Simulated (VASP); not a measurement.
# ThGe (Cm) in VASP: single point with PBEsol

Aim: the single point of ThGe with PBEsol.

All numbers are computed with VASP 6.6.1; they aren't measurements. Logs are shortened: lines on timing, memory, paths and dates and some standing lists are left out, and cuts for length are marked.

## Step 1: The cell of the first run

Symmetry: Cm, No. 8, monoclinic system. The conventional cell has a = 6.013 Å, b = 6.013 Å, c = 4.252 Å, α = 90.00°, β = 135.00°, γ = 90.00°. Within 3.6 Å of Th (site symmetry m) lie 6 Ge at 2.74 to 3.28 Å. Ge (site symmetry m) has 6 Th at 2.74 to 3.28 Å within 3.6 Å.

## Step 2: Single point, PBEsol (atoms displaced along several vibrational modes)

INCAR reads:

```
ALGO     = Normal         # electronic algorithm
EDIFF    = 1E-6           # SCF threshold, eV
ENCUT    = 520            # plane-wave cutoff, eV
GGA      = PS             # functional
ISIF     = 2              # what is computed and relaxed
ISMEAR   = 0              # smearing method
LASPH    = True           # aspherical terms in the spheres
LCHARG   = True           # write CHGCAR
LELF     = True           # ELF
LREAL    = False          # projectors in reciprocal space
LVHAR    = True         
LWAVE    = False          # write WAVECAR
NBANDS   = 20             # bands
NELM     = 100            # most SCF steps
PREC     = Accurate       # precision mode
SIGMA    = 0.15           # smearing width, eV
```

KPOINTS reads:

```
k-points
0
Gamma
  14 14 14
```

POSCAR reads:

```
ThGe
1.0
    0.0000000000      3.0065623140      3.0065623140
    3.0065623140      0.0000000000      3.0065623140
    3.0065623140      3.0065623140      0.0000000000
Th Ge
1 1
Direct
    0.4919107492      0.5080892508      0.5134820847
    0.0258434690     -0.0258434690     -0.0430724484
```

Potentials or basis: VASP PAW PBE potentials, release 64 (Th, Ge_d).

The run is started by

```sh
$ cat potpaw_PBE.64/Th/POTCAR potpaw_PBE.64/Ge_d/POTCAR > POTCAR
$ mpirun -np 1 vasp_std > vasp.out
```

OUTCAR:

```text
EDIFF = 1E-6
   ENCUT = 520
   GGA = PS
   ISIF = 2
   ISMEAR = 0
   LASPH = True
   LREAL = False
   NELM = 100
   PREC = Accurate

 ion  position               nearest neighbor table
   1  0.492  0.508  0.513-   2 2.74   2 2.95   2 3.02   2 3.02   2 3.09   2 3.28
   2  0.026  0.974  0.957-   1 2.74   1 2.95   1 3.02   1 3.02   1 3.09   1 3.28

  LATTYP: Found a face centered cubic cell.
 ALAT       =     6.0131246280

  Lattice vectors:

 A1 = (   0.0000000000,   3.0065623140,   3.0065623140)
 A2 = (   3.0065623140,   0.0000000000,   3.0065623140)
 A3 = (   3.0065623140,   3.0065623140,   0.0000000000)

Analysis of symmetry for initial positions (statically):
=====================================================================
 Subroutine PRICEL returns:
 Original cell was already a primitive cell.

 Routine SETGRP: Setting up the symmetry group for a
 face centered cubic supercell.

 Subroutine GETGRP returns: Found  2 space group operations
 (whereof  2 operations were pure point group operations)
 out of a pool of 48 trial point group operations.

The static configuration has the point symmetry C_1h.

Analysis of symmetry for dynamics (positions and initial velocities):
=====================================================================
 Subroutine PRICEL returns:
 Original cell was already a primitive cell.

 Routine SETGRP: Setting up the symmetry group for a
 face centered cubic supercell.

 Subroutine GETGRP returns: Found  2 space group operations
 (whereof  2 operations were pure point group operations)
 out of a pool of 48 trial point group operations.

The dynamic configuration has the point symmetry C_1h.

 Subroutine INISYM returns: Found  2 space group operations
 (whereof  2 operations are pure point group operations),
 and found     1 'primitive' translations

----------------------------------------------------------------------------------------

                                     Primitive cell

  volume of cell :      54.3551

  direct lattice vectors                    reciprocal lattice vectors
     0.000000000  3.006562314  3.006562314    -0.166302889  0.166302889  0.166302889
     3.006562314  0.000000000  3.006562314     0.166302889 -0.166302889  0.166302889
     3.006562314  3.006562314  0.000000000     0.166302889  0.166302889 -0.166302889

  length of vectors
     4.251921201  4.251921201  4.251921201     0.288045054  0.288045054  0.288045054

  position of ions in fractional coordinates (direct lattice)
     0.491910749  0.508089251  0.513482085
     0.025843469  0.974156531  0.956927552

  ion indices of the primitive-cell ions
   primitive index   ion index
                 1           1
                 2           2

----------------------------------------------------------------------------------------

 KPOINTS: k-points

Automatic generation of k-mesh.
 Grid dimensions read from file:
 generate k-points for:   14   14   14

 Generating k-lattice:

  Cartesian coordinates                     Fractional coordinates (reciprocal lattice)
    -0.011878778  0.011878778  0.011878778     0.071428571  0.000000000  0.000000000
     0.011878778 -0.011878778  0.011878778     0.000000000  0.071428571  0.000000000
     0.011878778  0.011878778 -0.011878778     0.000000000  0.000000000  0.071428571

  Length of vectors
     0.020574647  0.020574647  0.020574647

  Shift w.r.t. Gamma in fractional coordinates (k-lattice)
     0.000000000  0.000000000  0.000000000

 Subroutine IBZKPT returns following result:
 ===========================================

 Found    744 irreducible k-points:

 Following reciprocal coordinates:
            Coordinates               Weight
  0.000000  0.000000  0.000000      1.000000
  0.071429  0.000000  0.000000      4.000000
  0.000000  0.000000  0.071429      4.000000
  0.142857  0.000000  0.000000      4.000000
  0.000000  0.000000  0.142857      4.000000
  0.214286  0.000000  0.000000      4.000000
[... 16 lines left out ...]
  0.000000  0.071429  0.142857      4.000000
 -0.071429  0.071429 -0.071429      4.000000
 [... further k-points ...]
   k-points           NKPTS =    744   k-points in BZ     NKDIM =    744   number of bands    NBANDS=     20
   number of dos      NEDOS =    301   number of ions     NIONS =      2
   total plane-waves  NPLWV =  32768
   dimension x,y,z NGX =    32 NGY =   32 NGZ =   32
   dimension x,y,z NGXF=    64 NGYF=   64 NGZF=   64
   ions per type =               1   1
   NGX,Y,Z   is equivalent  to a cutoff of  12.51, 12.51, 12.51 a.u.
   NGXF,Y,Z  is equivalent  to a cutoff of  25.02, 25.02, 25.02 a.u.
 SYSTEM =  unknown system
   PREC   = accura    normal or accurate (medium, high low for compatibility)
   ISTART =      0    job   : 0-new  1-cont  2-samecut
   ICHARG =      2    charge: 1-file 2-atom 10-const
   ISPIN  =      1    spin polarized calculation?
   LNONCOLLINEAR =      F non collinear calculations
   LSORBIT =      F    spin-orbit coupling
   LASPH  =      T    aspherical Exc in radial PAW
   ENCUT  =  520.0 eV  38.22 Ry    6.18 a.u.   7.91  7.91  7.91*2*pi/ulx,y,z
   NELM   =    100;   NELMIN=  2; NELMDL= -5     # of ELM steps
   EDIFF  = 0.1E-05   stopping-criterion for ELM
   LREAL  =      F    real-space projection
   EDIFFG = 0.1E-04   stopping-criterion for IOM
   NSW    =      0    number of steps for IOM
   IBRION =     -1    ionic relax: 0-MD 1-quasi-New 2-CG
   NFREE  =      0    steps in history (QN), initial steepest desc. (CG)
   ISIF   =      2    stress and relaxation
   ISYM   =      2    0-nonsym 1-usesym 2-fastsym
   POTIM  = 0.5000    time-step for ionic-motion
   TEBEG  =    0.0;   TEEND  =   0.0 temperature during run
   PSTRESS=    0.0 pullay stress
   NELECT =      26.0000    total number of electrons
   NUPDOWN=      -1.0000    fix difference up-down
   EMIN   =  10.00;   EMAX   =-10.00  energy-range for DOS
   EFERMI =   0.00;   METHOD = LEGACY
   ISMEAR =     0;   SIGMA  =   0.15  broadening in eV -4-tet -1-fermi 0-gaus
   EFERMI_NEDOS =   21; number of points for ismear=-14 and -15
   IALGO  =     38    algorithm
   IMIX   =      4    mixing-type and parameters
     AMIX     =   0.40;   BMIX     =  1.00
     AMIX_MAG =   1.60;   BMIX_MAG =  1.00
  volume/ion in A,a.u.               =      27.18       183.40
  Fermi-wavevector in a.u.,A,eV,Ry     =   1.280322  2.419457 22.302988  1.639223
  Thomas-Fermi vector in A             =   2.412756
   LORBIT       =      0    0 simple, 1 ext, 2 COOP (PROOUT), +10 PAW based schemes
   GGA     = PS    functional components
   LHFCALC =     F    Hartree Fock is set to
   AEXX    =    0.0000 exact exchange contribution
   IVDW    =     0    specifies the selected vdW correction
   LEPSILON=     F    determine dielectric tensor
   LRPA    =     F    only Hartree local field effects (RPA)
 non-spin polarized calculation
 Gauss-broadening in eV      SIGMA  =   0.15
  energy-cutoff  :      520.00
  volume of cell :       54.36
 maximum number of plane-waves:      1476
   NGX = 15   NGY = 15   NGZ = 15

 number of electron      25.9999998 magnetization

 Free energy of the ion-electron system (eV)
  ---------------------------------------------------
  ext. energy  EPLUGINS =         0.00000000
  ---------------------------------------------------
  free energy    TOTEN  =       -14.36046467 eV

  energy without entropy =      -14.35538380  energy(sigma->0) =      -14.35792423

 E-fermi :   6.1252     XC(G=0): -10.7383

 val. band max:        6.1168355224   @ k =   0.5000   0.0714   0.4286
 cond. band min:       6.1431390896   @ k =   0.0000   0.4286   0.3571
 fundamental gap:      0.0263035673
 Fermi energy:         6.1252263793

 k-point     1 :       0.0000    0.0000    0.0000
  band No.  band energies     occupation
      1     -33.3502      2.00000
      2     -17.2082      2.00000
      3     -17.1796      2.00000
      4     -17.1611      2.00000
      5     -17.1610      2.00000
      6     -17.1484      2.00000
[... 12 lines left out ...]
     19       8.2381      0.00000
     20       9.0430      0.00000

 k-point     2 :       0.0714    0.0000    0.0000
  band No.  band energies     occupation
      1     -33.3489      2.00000
      2     -17.2086      2.00000
      3     -17.1802      2.00000
      4     -17.1610      2.00000
      5     -17.1608      2.00000
      6     -17.1483      2.00000
[... 12 lines left out ...]
     19       8.3071      0.00000
     20       9.0657      0.00000

 k-point     3 :       0.0000    0.0000    0.0714
  band No.  band energies     occupation
      1     -33.3489      2.00000
      2     -17.2087      2.00000
      3     -17.1802      2.00000
      4     -17.1610      2.00000
      5     -17.1608      2.00000
      6     -17.1483      2.00000
[... 12 lines left out ...]
     19       8.3103      0.00000
     20       9.0588      0.00000

 k-point     4 :       0.1429    0.0000    0.0000
  band No.  band energies     occupation
      1     -33.3452      2.00000
      2     -17.2096      2.00000
      3     -17.1818      2.00000
      4     -17.1607      2.00000
      5     -17.1603      2.00000
      6     -17.1482      2.00000
[... 12 lines left out ...]
     19       8.4620      0.00000
     20       9.0575      0.00000

 k-point     5 :       0.0000    0.0000    0.1429
  band No.  band energies     occupation
      1     -33.3453      2.00000
      2     -17.2100      2.00000
      3     -17.1818      2.00000
      4     -17.1609      2.00000
      5     -17.1604      2.00000
      6     -17.1481      2.00000
[... 12 lines left out ...]
     19       8.4618      0.00000
     20       9.1096      0.00000

 k-point     6 :       0.2143    0.0000    0.0000
  band No.  band energies     occupation
      1     -33.3399      2.00000
      2     -17.2112      2.00000
      3     -17.1842      2.00000
      4     -17.1603      2.00000
      5     -17.1595      2.00000
      6     -17.1479      2.00000
[... 12 lines left out ...]
     19       8.5935      0.00000
     20       9.0537      0.00000

 k-point     7 :       0.0000    0.0000    0.2143
  band No.  band energies     occupation
      1     -33.3400      2.00000
      2     -17.2118      2.00000
      3     -17.1841      2.00000
      4     -17.1607      2.00000
      5     -17.1596      2.00000
      6     -17.1477      2.00000
[... 12 lines left out ...]
     19       8.5941      0.00000
     20       9.0479      0.00000
[... 277 lines left out ...]
 k-point    20 :       0.0000    0.1429    0.0714
  band No.  band energies     occupation
      1     -33.3456      2.00000
      2     -17.2108      2.00000
      3     -17.1800      2.00000
      4     -17.1604      2.00000
      5     -17.1603      2.00000
      6     -17.1485      2.00000
[... 12 lines left out ...]
     19       8.4689      0.00000
     20       9.0665      0.00000

 k-point    21 :       0.0714    0.0000    0.1429
  band No.  band energies     occupation
      1     -33.3456      2.00000
      2     -17.2090      2.00000
      3     -17.1821      2.00000
      4     -17.1611      2.00000
      5     -17.1603      2.00000
      6     -17.1479      2.00000
[... 12 lines left out ...]
     19       8.4804      0.00000
     20       9.0543      0.00000

 k-point    22 :       0.0714    0.0714   -0.0714
  band No.  band energies     occupation
      1     -33.3456      2.00000
      2     -17.2088      2.00000
      3     -17.1822      2.00000
      4     -17.1612      2.00000
      5     -17.1601      2.00000
      6     -17.1479      2.00000
[... 12 lines left out ...]
     19       8.4752      0.00000
     20       9.0523      0.00000

 k-point    23 :       0.0000    0.0714    0.1429
  band No.  band energies     occupation
      1     -33.3456      2.00000
      2     -17.2111      2.00000
      3     -17.1800      2.00000
      4     -17.1606      2.00000
      5     -17.1604      2.00000
      6     -17.1484      2.00000
[... 12 lines left out ...]
     19       8.4772      0.00000
     20       9.0767      0.00000

 k-point    24 :      -0.0714    0.0714   -0.0714
  band No.  band energies     occupation
      1     -33.3456      2.00000
      2     -17.2087      2.00000
      3     -17.1821      2.00000
      4     -17.1611      2.00000
      5     -17.1601      2.00000
      6     -17.1480      2.00000
[... 12 lines left out ...]
     19       8.4726      0.00000
     20       9.0588      0.00000

 [... further k-points ...]

------------------------ aborting loop because EDIFF is reached ----------------------------------------

  FORCE on cell =-STRESS in cart. coord.  units (eV):
  Direction    XX          YY          ZZ          XY          YZ          ZX
  --------------------------------------------------------------------------------------
  -------------------------------------------------------------------------------------
  Total        2.5099871     -0.1316967     -0.3091612     -0.2658140      0.0000000      0.0000000
  in kB       73.9846205     -3.8819040     -9.1128652     -7.8351595      0.0000000      0.0000000
  external PRESSURE =      20.3299504 kB  Pullay stress =       0.0000000 kB

 VOLUME and BASIS-vectors are now :
 -----------------------------------------------------------------------------
  energy-cutoff  :      520.00
  volume of cell :       54.36
      direct lattice vectors                 reciprocal lattice vectors
     0.000000000  3.006562314  3.006562314    -0.166302889  0.166302889  0.166302889
     3.006562314  0.000000000  3.006562314     0.166302889 -0.166302889  0.166302889
     3.006562314  3.006562314  0.000000000     0.166302889  0.166302889 -0.166302889

 POSITION                                       TOTAL-FORCE (eV/Angst)
 -----------------------------------------------------------------------------------
      3.07142      3.02278      3.00656        -1.784931     -0.315754      0.000000
      5.80592      2.95476      3.00656         1.784931      0.315754      0.000000
 -----------------------------------------------------------------------------------
    total drift:                               -0.001084     -0.000009     -0.000002

  FREE ENERGIE OF THE ION-ELECTRON SYSTEM (eV)
  ---------------------------------------------------
  free  energy   TOTEN  =       -14.3604646695 eV

  energy  without entropy=      -14.3553837974  energy(sigma->0) =      -14.35792423
```

It took 11 min on 1 thread of Intel Xeon Platinum 8488C (Sapphire Rapids), shared host; peak memory 0.96 GiB.

Results:

| Item | Value |
| --- | --- |
| Free energy | -14.3605 eV |
| Pressure | 2.0 GPa |
| Largest force | 1.813 eV/Å |
| Band gap on the k mesh | zero (bands 13 and 14 overlap by 0.30 eV) |

Forces in eV/Å, atoms in the order of the input:
```
Th  -1.785 -0.316  0.000
Ge   1.785  0.316  0.000
```

Stress tensor (GPa, compression positive):
```
 7.40 -0.78  0.00
-0.78 -0.39  0.00
 0.00  0.00 -0.91
```

Caveat: the cell differs from its parent crystal (atoms displaced along several vibrational modes); the stress differs along the axes, from -1 to 7 GPa; the PAW data sets were made with another functional, which shifts forces and pressure a little; spin-orbit coupling is left out, which moves the levels of the heavy elements.

The gap in the log of VASP goes by the Fermi energy; the results here count the filled bands.